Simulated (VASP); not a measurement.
# Relaxed cell of LaBi: a test of cutoff and mesh

Aim: test the relaxed volume of LaBi against cutoff and mesh. The starting structure is a measured crystal structure from the Crystallography Open Database.

Program: VASP 6.6.1. Level of theory: Kohn-Sham DFT with plane waves and PAW; PBEsol. Results are calculated unless marked as measured.

The database entry behind the starting cell differs from later determinations by our own check (about 0.2 % short), so it need not match the best structure at ambient conditions.

### 1. Set-up

It takes space group Fm-3m (No. 225, cubic). The conventional cell has a = 6.565 Å, b = 6.565 Å, c = 6.565 Å, α = 90.00°, β = 90.00°, γ = 90.00°. Bi has 6 La at 3.28 Å nearest. La has 6 Bi at 3.28 Å nearest. Farther neighbours are not listed.

### 2. Reference relaxation

Input file INCAR:

```
SYSTEM = LaBi
PREC = Accurate
ENCUT = 450
EDIFF = 1E-06
NELM = 100
ISMEAR = 1
SIGMA = 0.15
LREAL = .FALSE.
ALGO = Normal
GGA = PS
NBANDS = 19
LORBIT = 11
LWAVE = .FALSE.
LCHARG = .FALSE.
KPAR = 2
IBRION = 2
NSW = 50
ISIF = 3
EDIFFG = -0.01
```

Input file POSCAR:

```
LaBi
1.0
    0.0000000000      3.2825000000      3.2825000000
    3.2825000000      0.0000000000      3.2825000000
    3.2825000000      3.2825000000      0.0000000000
Bi La
1 1
Direct
    0.5000000000      0.5000000000      0.5000000000
    0.0000000000      0.0000000000      0.0000000000
```

Input file KPOINTS:

```
Automatic mesh
0
Gamma
12 12 12
0 0 0
```

The projector-augmented-wave data sets are Bi_d and La (PBE family, release 64).

Command:

```sh
$ mpirun -np 2 vasp_std
```

What it wrote:

```text
[banner, memory and clock lines left out]
running    2 mpi-ranks, on    1 nodes
 distrk:  each k-point on    1 cores,    2 groups
 distr:  one band on    1 cores,    1 groups

 POSCAR found type information on POSCAR BiLa
 POSCAR found :  2 types and       2 ions
|                                                                             |
|               ----> ADVICE to this user running VASP <----                  |
|                                                                             |
|     You enforced a specific xc type in the INCAR file but a different       |
|     [... a line on the potential file left out ...]
|     I HOPE YOU KNOW WHAT YOU ARE DOING!                                     |
|                                                                             |

 LDA part: xc-table for (Slater+PW92), standard interpolation
 POSCAR, INCAR and KPOINTS ok, starting setup
 FFT: planning ... GRIDC
 FFT: planning ... GRID_SOFT
 FFT: planning ... GRID
 WAVECAR not read
 entering main loop
       N       E                     dE             d eps       ncg     rms          rms(c)
DAV:   1     0.265461051088E+03    0.26546E+03   -0.10480E+04  2744   0.173E+03
DAV:   2     0.179516669881E+02   -0.24751E+03   -0.24053E+03  3400   0.352E+02
DAV:   3    -0.101309174716E+02   -0.28083E+02   -0.27419E+02  3596   0.160E+02
DAV:   4    -0.117973694940E+02   -0.16665E+01   -0.15345E+01  5214   0.336E+01
DAV:   5    -0.118562854725E+02   -0.58916E-01   -0.58894E-01  4104   0.495E+00    0.276E+00
DAV:   6    -0.117988679083E+02    0.57418E-01   -0.13629E-01  5370   0.283E+00    0.156E+00
DAV:   7    -0.117758536324E+02    0.23014E-01   -0.65594E-02  4448   0.258E+00    0.380E-01
DAV:   8    -0.117771999223E+02   -0.13463E-02   -0.43908E-03  4765   0.469E-01    0.209E-01
DAV:   9    -0.117781888258E+02   -0.98890E-03   -0.36637E-03  4312   0.385E-01    0.530E-02
DAV:  10    -0.117783583453E+02   -0.16952E-03   -0.61955E-04  5173   0.125E-01    0.408E-02
DAV:  11    -0.117784359879E+02   -0.77643E-04   -0.25124E-04  4184   0.722E-02    0.186E-02
DAV:  12    -0.117784571794E+02   -0.21192E-04   -0.19039E-04  5010   0.618E-02    0.472E-03
DAV:  13    -0.117784572809E+02   -0.10142E-06   -0.76805E-06  4328   0.153E-02
   1 F= -.11778457E+02 E0= -.11778518E+02  d E =-.117785E+02
 curvature:   0.00 expect dE= 0.000E+00 dE for cont linesearch  0.000E+00
 trial: gam= 0.00000 g(F)=  0.976E-60 g(S)=  0.934E-03 ort = 0.000E+00 (trialstep = 0.100E+01)
 search vector abs. value=  0.934E-03
 bond charge predicted
       N       E                     dE             d eps       ncg     rms          rms(c)
DAV:   1    -0.117964544241E+02   -0.17997E-01   -0.51068E-01  3901   0.877E+00    0.678E-01
DAV:   2    -0.117812881798E+02    0.15166E-01   -0.36838E-02  4444   0.263E+00    0.267E-01
DAV:   3    -0.117785870756E+02    0.27011E-02   -0.12793E-02  4242   0.137E+00    0.298E-02
DAV:   4    -0.117786108742E+02   -0.23799E-04   -0.51371E-04  4558   0.217E-01    0.226E-02
DAV:   5    -0.117786207663E+02   -0.98921E-05   -0.10525E-04  4927   0.813E-02    0.126E-02
DAV:   6    -0.117786282241E+02   -0.74578E-05   -0.24763E-05  4797   0.326E-02    0.757E-03
DAV:   7    -0.117786335005E+02   -0.52763E-05   -0.13817E-05  4947   0.276E-02    0.368E-03
DAV:   8    -0.117786333100E+02    0.19047E-06   -0.30873E-06  3724   0.133E-02
   2 F= -.11778633E+02 E0= -.11778695E+02  d E =-.176029E-03
 trial-energy change:   -0.000176  1 .order   -0.000119   -0.000934    0.000695
 step:   0.6224(harm=  0.5732)  dis= 0.00000  next Energy=   -11.778762 (dE=-0.304E-03)
 bond charge predicted
       N       E                     dE             d eps       ncg     rms          rms(c)
DAV:   1    -0.117812868043E+02   -0.26533E-02   -0.73014E-02  3972   0.334E+00    0.255E-01
DAV:   2    -0.117791406180E+02    0.21462E-02   -0.53000E-03  4534   0.100E+00    0.100E-01
DAV:   3    -0.117787560698E+02    0.38455E-03   -0.18115E-03  4207   0.521E-01    0.110E-02
DAV:   4    -0.117787558568E+02    0.21299E-06   -0.67910E-05  4574   0.790E-02    0.850E-03
DAV:   5    -0.117787535847E+02    0.22721E-05   -0.15475E-05  4378   0.315E-02    0.460E-03
DAV:   6    -0.117787522015E+02    0.13832E-05   -0.34112E-06  3447   0.146E-02    0.257E-03
DAV:   7    -0.117787512862E+02    0.91527E-06   -0.16006E-06  2844   0.118E-02
   3 F= -.11778751E+02 E0= -.11778812E+02  d E =-.294005E-03
 curvature:  -0.28 expect dE=-0.930E-06 dE for cont linesearch -0.930E-06
 trial: gam= 0.00000 g(F)=  0.408E-59 g(S)=  0.329E-05 ort =-0.554E-04 (trialstep = 0.924E+00)
 search vector abs. value=  0.329E-05
 reached required accuracy - stopping structural energy minimisation
```

Wall time 80 s (2 MPI ranks of Intel Xeon Platinum 8488C (Sapphire Rapids), shared host); peak memory 0.49 GiB.

Lines that name or quote the potential files are left out of all logs, and their timing lines are given in words.

OUTCAR, selected parts (step 2):

```text
ion  position               nearest neighbor table
   1  0.500  0.500  0.500-   2 3.28   2 3.28   2 3.28   2 3.28   2 3.28   2 3.28
   2  0.000  0.000  0.000-   1 3.28   1 3.28   1 3.28   1 3.28   1 3.28   1 3.28

  LATTYP: Found a face centered cubic cell.
 ALAT       =     6.5650000000

 Subroutine GETGRP returns: Found 48 space group operations
 (whereof 48 operations were pure point group operations)

The static configuration has the point symmetry O_h .

 Found     72 irreducible k-points:

   k-points           NKPTS =     72   k-points in BZ     NKDIM =     72   number of bands    NBANDS=     19

   dimension x,y,z NGX =    32 NGY =   32 NGZ =   32
   dimension x,y,z NGXF=    64 NGYF=   64 NGZF=   64

   ENCUT  =  450.0 eV  33.07 Ry    5.75 a.u.   8.03  8.03  8.03*2*pi/ulx,y,z

   NELECT =      26.0000    total number of electrons

 k-points in reciprocal lattice and weights: Automatic mesh
   0.00000000  0.00000000  0.00000000       0.001
   0.08333333  0.00000000  0.00000000       0.005
   0.16666667  0.00000000  0.00000000       0.005
   0.25000000  0.00000000  0.00000000       0.005
   0.33333333  0.00000000  0.00000000       0.005
   0.41666667  0.00000000  0.00000000       0.005
   0.50000000  0.00000000  0.00000000       0.002
   0.08333333  0.08333333  0.00000000       0.003
   0.16666667  0.08333333  0.00000000       0.014
[...]
-0.33333333  0.50000000  0.16666667       0.007
  -0.25000000  0.50000000  0.25000000       0.003

 average (electrostatic) potential at core
       1-102.6204       2 -97.2104

 E-fermi :   6.9021

 k-point     1 :       0.0000    0.0000    0.0000
  band No.  band energies     occupation
    ...
      6     -14.7214      2.00000
      7      -9.4463      2.00000
      8      -9.4463      2.00000
      9      -9.4463      2.00000
     10      -3.6580      2.00000
     11       7.1315     -0.05262
     12       7.1315     -0.05262
     13       7.1315     -0.05262
     14       8.0599     -0.00000
     15       8.0599     -0.00000
    ...

 k-point     2 :       0.0833    0.0000    0.0000
  band No.  band energies     occupation
    ...
      9      -9.4437      2.00000
     10      -3.5912      2.00000
     11       6.6256      2.02568
     12       6.8674      1.37936
     13       6.8674      1.37936
     14       8.0954     -0.00000
     15       8.1470     -0.00000
     16       8.1470     -0.00000
     17       8.7909     -0.00000
     18       8.9350     -0.00000
    ...

 k-point     3 :       0.1667    0.0000    0.0000
  band No.  band energies     occupation
    ...
      9      -9.4366      2.00000
     10      -3.4064      2.00000
     11       5.7260      2.00000
     12       6.3637      2.00000
     13       6.3637      2.00000
     14       8.1026     -0.00000
     15       8.3358     -0.00000
     16       8.3358     -0.00000
     17       8.9198     -0.00000
     18       8.9891     -0.00000
    ...

  Total        0.0067410      0.0067410      0.0067410      0.0000000     -0.0000000      0.0000000
  in kB        0.1534660      0.1534660      0.1534660      0.0000000     -0.0000000      0.0000000
  external PRESSURE =       0.1534660 kB  Pullay stress =       0.0000000 kB

  energy-cutoff  :      450.00
  volume of cell :       70.38
      direct lattice vectors                 reciprocal lattice vectors
    -0.000000000  3.276902577  3.276902577    -0.152583114  0.152583114  0.152583114
     3.276902577  0.000000000  3.276902577     0.152583114 -0.152583114  0.152583114
     3.276902577  3.276902577  0.000000000     0.152583114  0.152583114 -0.152583114

 POSITION                                       TOTAL-FORCE (eV/Angst)
 -----------------------------------------------------------------------------------
      3.27690      3.27690      3.27690         0.000000     -0.000000      0.000000
      0.00000      0.00000      0.00000        -0.000000      0.000000     -0.000000
 -----------------------------------------------------------------------------------
    total drift:                                0.000000     -0.000000      0.000000

  FREE ENERGIE OF THE ION-ELECTRON SYSTEM (eV)
  ---------------------------------------------------
  free  energy   TOTEN  =       -11.7787512862 eV

  energy  without entropy=      -11.7789348115  energy(sigma->0) =      -11.77881246

 reached required accuracy - stopping structural energy minimisation

 total charge
# of ion       s       p       d       f       tot
--------------------------------------------------
    1        1.433   1.727   9.880   0.000  13.041
    2        2.029   5.629   0.704   0.121   8.482
--------------------------------------------------
tot          3.462   7.356  10.584   0.121  21.523

[... 3 further parts left out ...]
```

The PAW data sets were made with PBE, which is usual practice but a small mismatch for other functionals. The run keeps the 48 symmetry operations of its start, so it cannot find a distortion of lower symmetry.

The reference relaxation ends at 35.188 Å³ an atom.

### 3. Relaxation with a cutoff of 240 eV

Against step 2 the input has ENCUT = 240.

Edit INCAR of step 2 so:

```diff
@@ -2,3 +2,3 @@
 PREC = Accurate
-ENCUT = 450
+ENCUT = 240
 EDIFF = 1E-06
```

POSCAR is that of step 2.

KPOINTS is that of step 2.

Command:

```sh
$ mpirun -np 2 vasp_std
```

What it wrote:

```text
[banner, memory and clock lines left out]
running    2 mpi-ranks, on    1 nodes
[...]
[... a notice as in an earlier step ...]

 LDA part: xc-table for (Slater+PW92), standard interpolation
 POSCAR, INCAR and KPOINTS ok, starting setup
[...]
entering main loop
       N       E                     dE             d eps       ncg     rms          rms(c)
DAV:   1     0.213473701088E+03    0.21347E+03   -0.76083E+03  2808   0.988E+02
DAV:   2     0.824896257150E+01   -0.20522E+03   -0.20062E+03  3224   0.303E+02
DAV:   3    -0.107746849821E+02   -0.19024E+02   -0.18542E+02  3209   0.116E+02
DAV:   4    -0.118449668579E+02   -0.10703E+01   -0.10690E+01  5313   0.241E+01
[...]
DAV:  11    -0.117855276111E+02   -0.10237E-04   -0.15282E-05  4680   0.177E-02    0.225E-03
DAV:  12    -0.117855247420E+02    0.28691E-05   -0.10580E-06  3709   0.704E-03    0.167E-03
DAV:  13    -0.117855250867E+02   -0.34466E-06   -0.23606E-07  3120   0.337E-03
   1 F= -.11785525E+02 E0= -.11785586E+02  d E =-.117855E+02
[...]
DAV:   9    -0.117855187307E+02   -0.10597E-05   -0.35370E-06  4268   0.160E-02    0.140E-03
DAV:  10    -0.117855190962E+02   -0.36541E-06   -0.62977E-07  3139   0.626E-03
   2 F= -.11785519E+02 E0= -.11785585E+02  d E =0.599054E-05
 trial-energy change:    0.000006  1 .order    0.000069   -0.012974    0.013112
 step:   0.5010(harm=  0.4973)  dis= 0.00000  next Energy=   -11.788783 (dE=-0.326E-02)
[...]
N       E                     dE             d eps       ncg     rms          rms(c)
DAV:   1    -0.118505577341E+02   -0.65039E-01   -0.17697E+00  3834   0.153E+01    0.124E+00
DAV:   2    -0.117979629877E+02    0.52595E-01   -0.12277E-01  4057   0.416E+00    0.486E-01
DAV:   3    -0.117887785174E+02    0.91845E-02   -0.41494E-02  4115   0.224E+00    0.510E-02
DAV:   4    -0.117887991292E+02   -0.20612E-04   -0.10917E-03  4417   0.258E-01    0.410E-02
[...]
DAV:   8    -0.117887931733E+02    0.50362E-05   -0.74874E-06  3559   0.181E-02    0.827E-03
DAV:   9    -0.117887898863E+02    0.32870E-05   -0.22984E-05  4189   0.339E-02    0.140E-03
DAV:  10    -0.117887898577E+02    0.28608E-07   -0.48620E-07  2603   0.630E-03
   3 F= -.11788790E+02 E0= -.11788853E+02  d E =-.326477E-02
[...]
reached required accuracy - stopping structural energy minimisation
```

The job ended after 27 s (2 MPI ranks; peak memory 0.32 GiB; 52 s of CPU time).

From OUTCAR (step 3):

```text
  Total       -0.0003519     -0.0003519     -0.0003519     -0.0000000      0.0000000      0.0000000
  in kB       -0.0080936     -0.0080936     -0.0080936     -0.0000000      0.0000000      0.0000000
  external PRESSURE =      -0.0080936 kB  Pullay stress =       0.0000000 kB

 POSITION                                       TOTAL-FORCE (eV/Angst)
 -----------------------------------------------------------------------------------
      3.26570      3.26570      3.26570        -0.000000      0.000000     -0.000000
      0.00000      0.00000      0.00000         0.000000      0.000000      0.000000
 -----------------------------------------------------------------------------------
    total drift:                                0.000000     -0.000000      0.000000

  FREE ENERGIE OF THE ION-ELECTRON SYSTEM (eV)
  ---------------------------------------------------
  free  energy   TOTEN  =       -11.7887898577 eV

  energy  without entropy=      -11.7889788793  energy(sigma->0) =      -11.78885286

[... 2 parts as in an earlier step ...]

[... 2 further parts left out ...]
[key lines of the parts left out:]
E-fermi :   7.0016
```

With a cutoff of 240 eV the cell ends at 34.828 Å³ an atom, -1.02 % from the reference.

### 4. Relaxation with a 7×7×7 mesh

Against step 2 the input has a 7×7×7 mesh.

Edit INCAR of step 3 so:

```diff
@@ -2,3 +2,3 @@
 PREC = Accurate
-ENCUT = 240
+ENCUT = 450
 EDIFF = 1E-06
```

POSCAR is that of step 3.

Input file KPOINTS:

```
Automatic mesh
0
Gamma
7 7 7
0 0 0
```

Command:

```sh
$ mpirun -np 2 vasp_std
```

What it wrote:

```text
[... set-up lines as in an earlier step ...]
 entering main loop
       N       E                     dE             d eps       ncg     rms          rms(c)
DAV:   1     0.262289318292E+03    0.26229E+03   -0.10745E+04   776   0.175E+03
DAV:   2     0.191302008937E+02   -0.24316E+03   -0.23569E+03   928   0.348E+02
DAV:   3    -0.972123163588E+01   -0.28851E+02   -0.27661E+02  1025   0.157E+02
DAV:   4    -0.117723963563E+02   -0.20512E+01   -0.17932E+01  1430   0.366E+01
[...]
DAV:  11    -0.117754777555E+02   -0.90029E-04   -0.28461E-04  1096   0.787E-02    0.182E-02
DAV:  12    -0.117755014439E+02   -0.23688E-04   -0.21370E-04  1394   0.619E-02    0.559E-03
DAV:  13    -0.117755012146E+02    0.22931E-06   -0.60528E-06  1184   0.137E-02
   1 F= -.11775501E+02 E0= -.11775739E+02  d E =-.117755E+02
[...]
2 F= -.11775637E+02 E0= -.11775889E+02  d E =-.135885E-03
[...]
3 F= -.11775738E+02 E0= -.11775985E+02  d E =-.236390E-03
[...]
4 F= -.11775730E+02 E0= -.11775976E+02  d E =-.228965E-03
[...]
reached required accuracy - stopping structural energy minimisation
```

The job ended after 26 s (2 MPI ranks; peak memory 0.37 GiB).

Parts of OUTCAR (step 4):

```text
  Total       -0.0033237     -0.0033237     -0.0033237      0.0000000      0.0000000      0.0000000
  in kB       -0.0755592     -0.0755592     -0.0755592      0.0000000      0.0000000      0.0000000
  external PRESSURE =      -0.0755592 kB  Pullay stress =       0.0000000 kB

 POSITION                                       TOTAL-FORCE (eV/Angst)
 -----------------------------------------------------------------------------------
      3.27848      3.27848      3.27848        -0.000000      0.000000      0.000000
      0.00000      0.00000      0.00000         0.000000     -0.000000     -0.000000
 -----------------------------------------------------------------------------------
    total drift:                                0.000000     -0.000000      0.000000

  FREE ENERGIE OF THE ION-ELECTRON SYSTEM (eV)
  ---------------------------------------------------
  free  energy   TOTEN  =       -11.7757301796 eV

  energy  without entropy=      -11.7764681111  energy(sigma->0) =      -11.77597616

[... 1 part as in an earlier step ...]

[... 3 further parts left out ...]
[key lines of the parts left out:]
E-fermi :   6.7683
```

With a 7×7×7 mesh the cell ends at 35.239 Å³ an atom, +0.14 % from the reference.

### 5. Relaxation with a cutoff of 600 eV

Against step 2 the input has ENCUT = 600.

Edit INCAR of step 4 so:

```diff
@@ -2,3 +2,3 @@
 PREC = Accurate
-ENCUT = 450
+ENCUT = 600
 EDIFF = 1E-06
```

POSCAR is that of step 4.

Input file KPOINTS:

```
Automatic mesh
0
Gamma
12 12 12
0 0 0
```

Command:

```sh
$ mpirun -np 2 vasp_std
```

What it wrote:

```text
[... set-up lines as in an earlier step ...]
 entering main loop
       N       E                     dE             d eps       ncg     rms          rms(c)
DAV:   1     0.282846482876E+03    0.28285E+03   -0.12387E+04  2768   0.215E+03
DAV:   2     0.214834874308E+02   -0.26136E+03   -0.25243E+03  3552   0.370E+02
DAV:   3    -0.969245299110E+01   -0.31176E+02   -0.30282E+02  3533   0.174E+02
DAV:   4    -0.117749418705E+02   -0.20825E+01   -0.19373E+01  5122   0.377E+01
[...]
DAV:  12    -0.117790753362E+02   -0.37073E-04   -0.29547E-04  4986   0.864E-02    0.705E-03
DAV:  13    -0.117790762039E+02   -0.86767E-06   -0.11594E-05  4312   0.190E-02    0.255E-03
DAV:  14    -0.117790762036E+02    0.30059E-09   -0.88011E-07  3416   0.704E-03
   1 F= -.11779076E+02 E0= -.11779137E+02  d E =-.117791E+02
[...]
N       E                     dE             d eps       ncg     rms          rms(c)
DAV:   1    -0.117980532540E+02   -0.18977E-01   -0.53992E-01  3914   0.904E+00    0.696E-01
[...]
DAV:   7    -0.117792309143E+02   -0.47916E-05   -0.11990E-05  4931   0.271E-02    0.362E-03
DAV:   8    -0.117792306285E+02    0.28587E-06   -0.26280E-06  3720   0.124E-02
   2 F= -.11779231E+02 E0= -.11779292E+02  d E =-.154425E-03
 trial-energy change:   -0.000154  1 .order   -0.000118   -0.000988    0.000751
 step:   0.5980(harm=  0.5679)  dis= 0.00000  next Energy=   -11.779379 (dE=-0.303E-03)
[...]
N       E                     dE             d eps       ncg     rms          rms(c)
DAV:   1    -0.117824071932E+02   -0.31763E-02   -0.87560E-02  3983   0.368E+00    0.279E-01
DAV:   2    -0.117798353076E+02    0.25719E-02   -0.63542E-03  4561   0.111E+00    0.110E-01
DAV:   3    -0.117793741297E+02    0.46118E-03   -0.21540E-03  4195   0.571E-01    0.120E-02
DAV:   4    -0.117793740705E+02    0.59201E-07   -0.80917E-05  4524   0.868E-02    0.944E-03
DAV:   5    -0.117793716597E+02    0.24108E-05   -0.18269E-05  4474   0.346E-02    0.519E-03
DAV:   6    -0.117793699891E+02    0.16706E-05   -0.45114E-06  3727   0.162E-02    0.286E-03
DAV:   7    -0.117793690361E+02    0.95305E-06   -0.20525E-06  3264   0.128E-02
   3 F= -.11779369E+02 E0= -.11779430E+02  d E =-.292833E-03
[...]
reached required accuracy - stopping structural energy minimisation
```

Elapsed: 3.5 min, on 2 MPI ranks; peak memory 0.7 GiB; 7 min of CPU time.

(Part 1 of 2 ends here.)

[Lines on the potential files, build, host, timing and source positions are cut from VASP's logs without a mark.]

[Logs are printed without paths, hosts, clocks, repeated set-up lines and the standing remarks that a program may print on its own settings, such as how far it seeks lower states.]

[Hosts, paths, dates, database ids (printed as entryN), source tags and the programs' standing remarks are cut or masked in the printed files.]
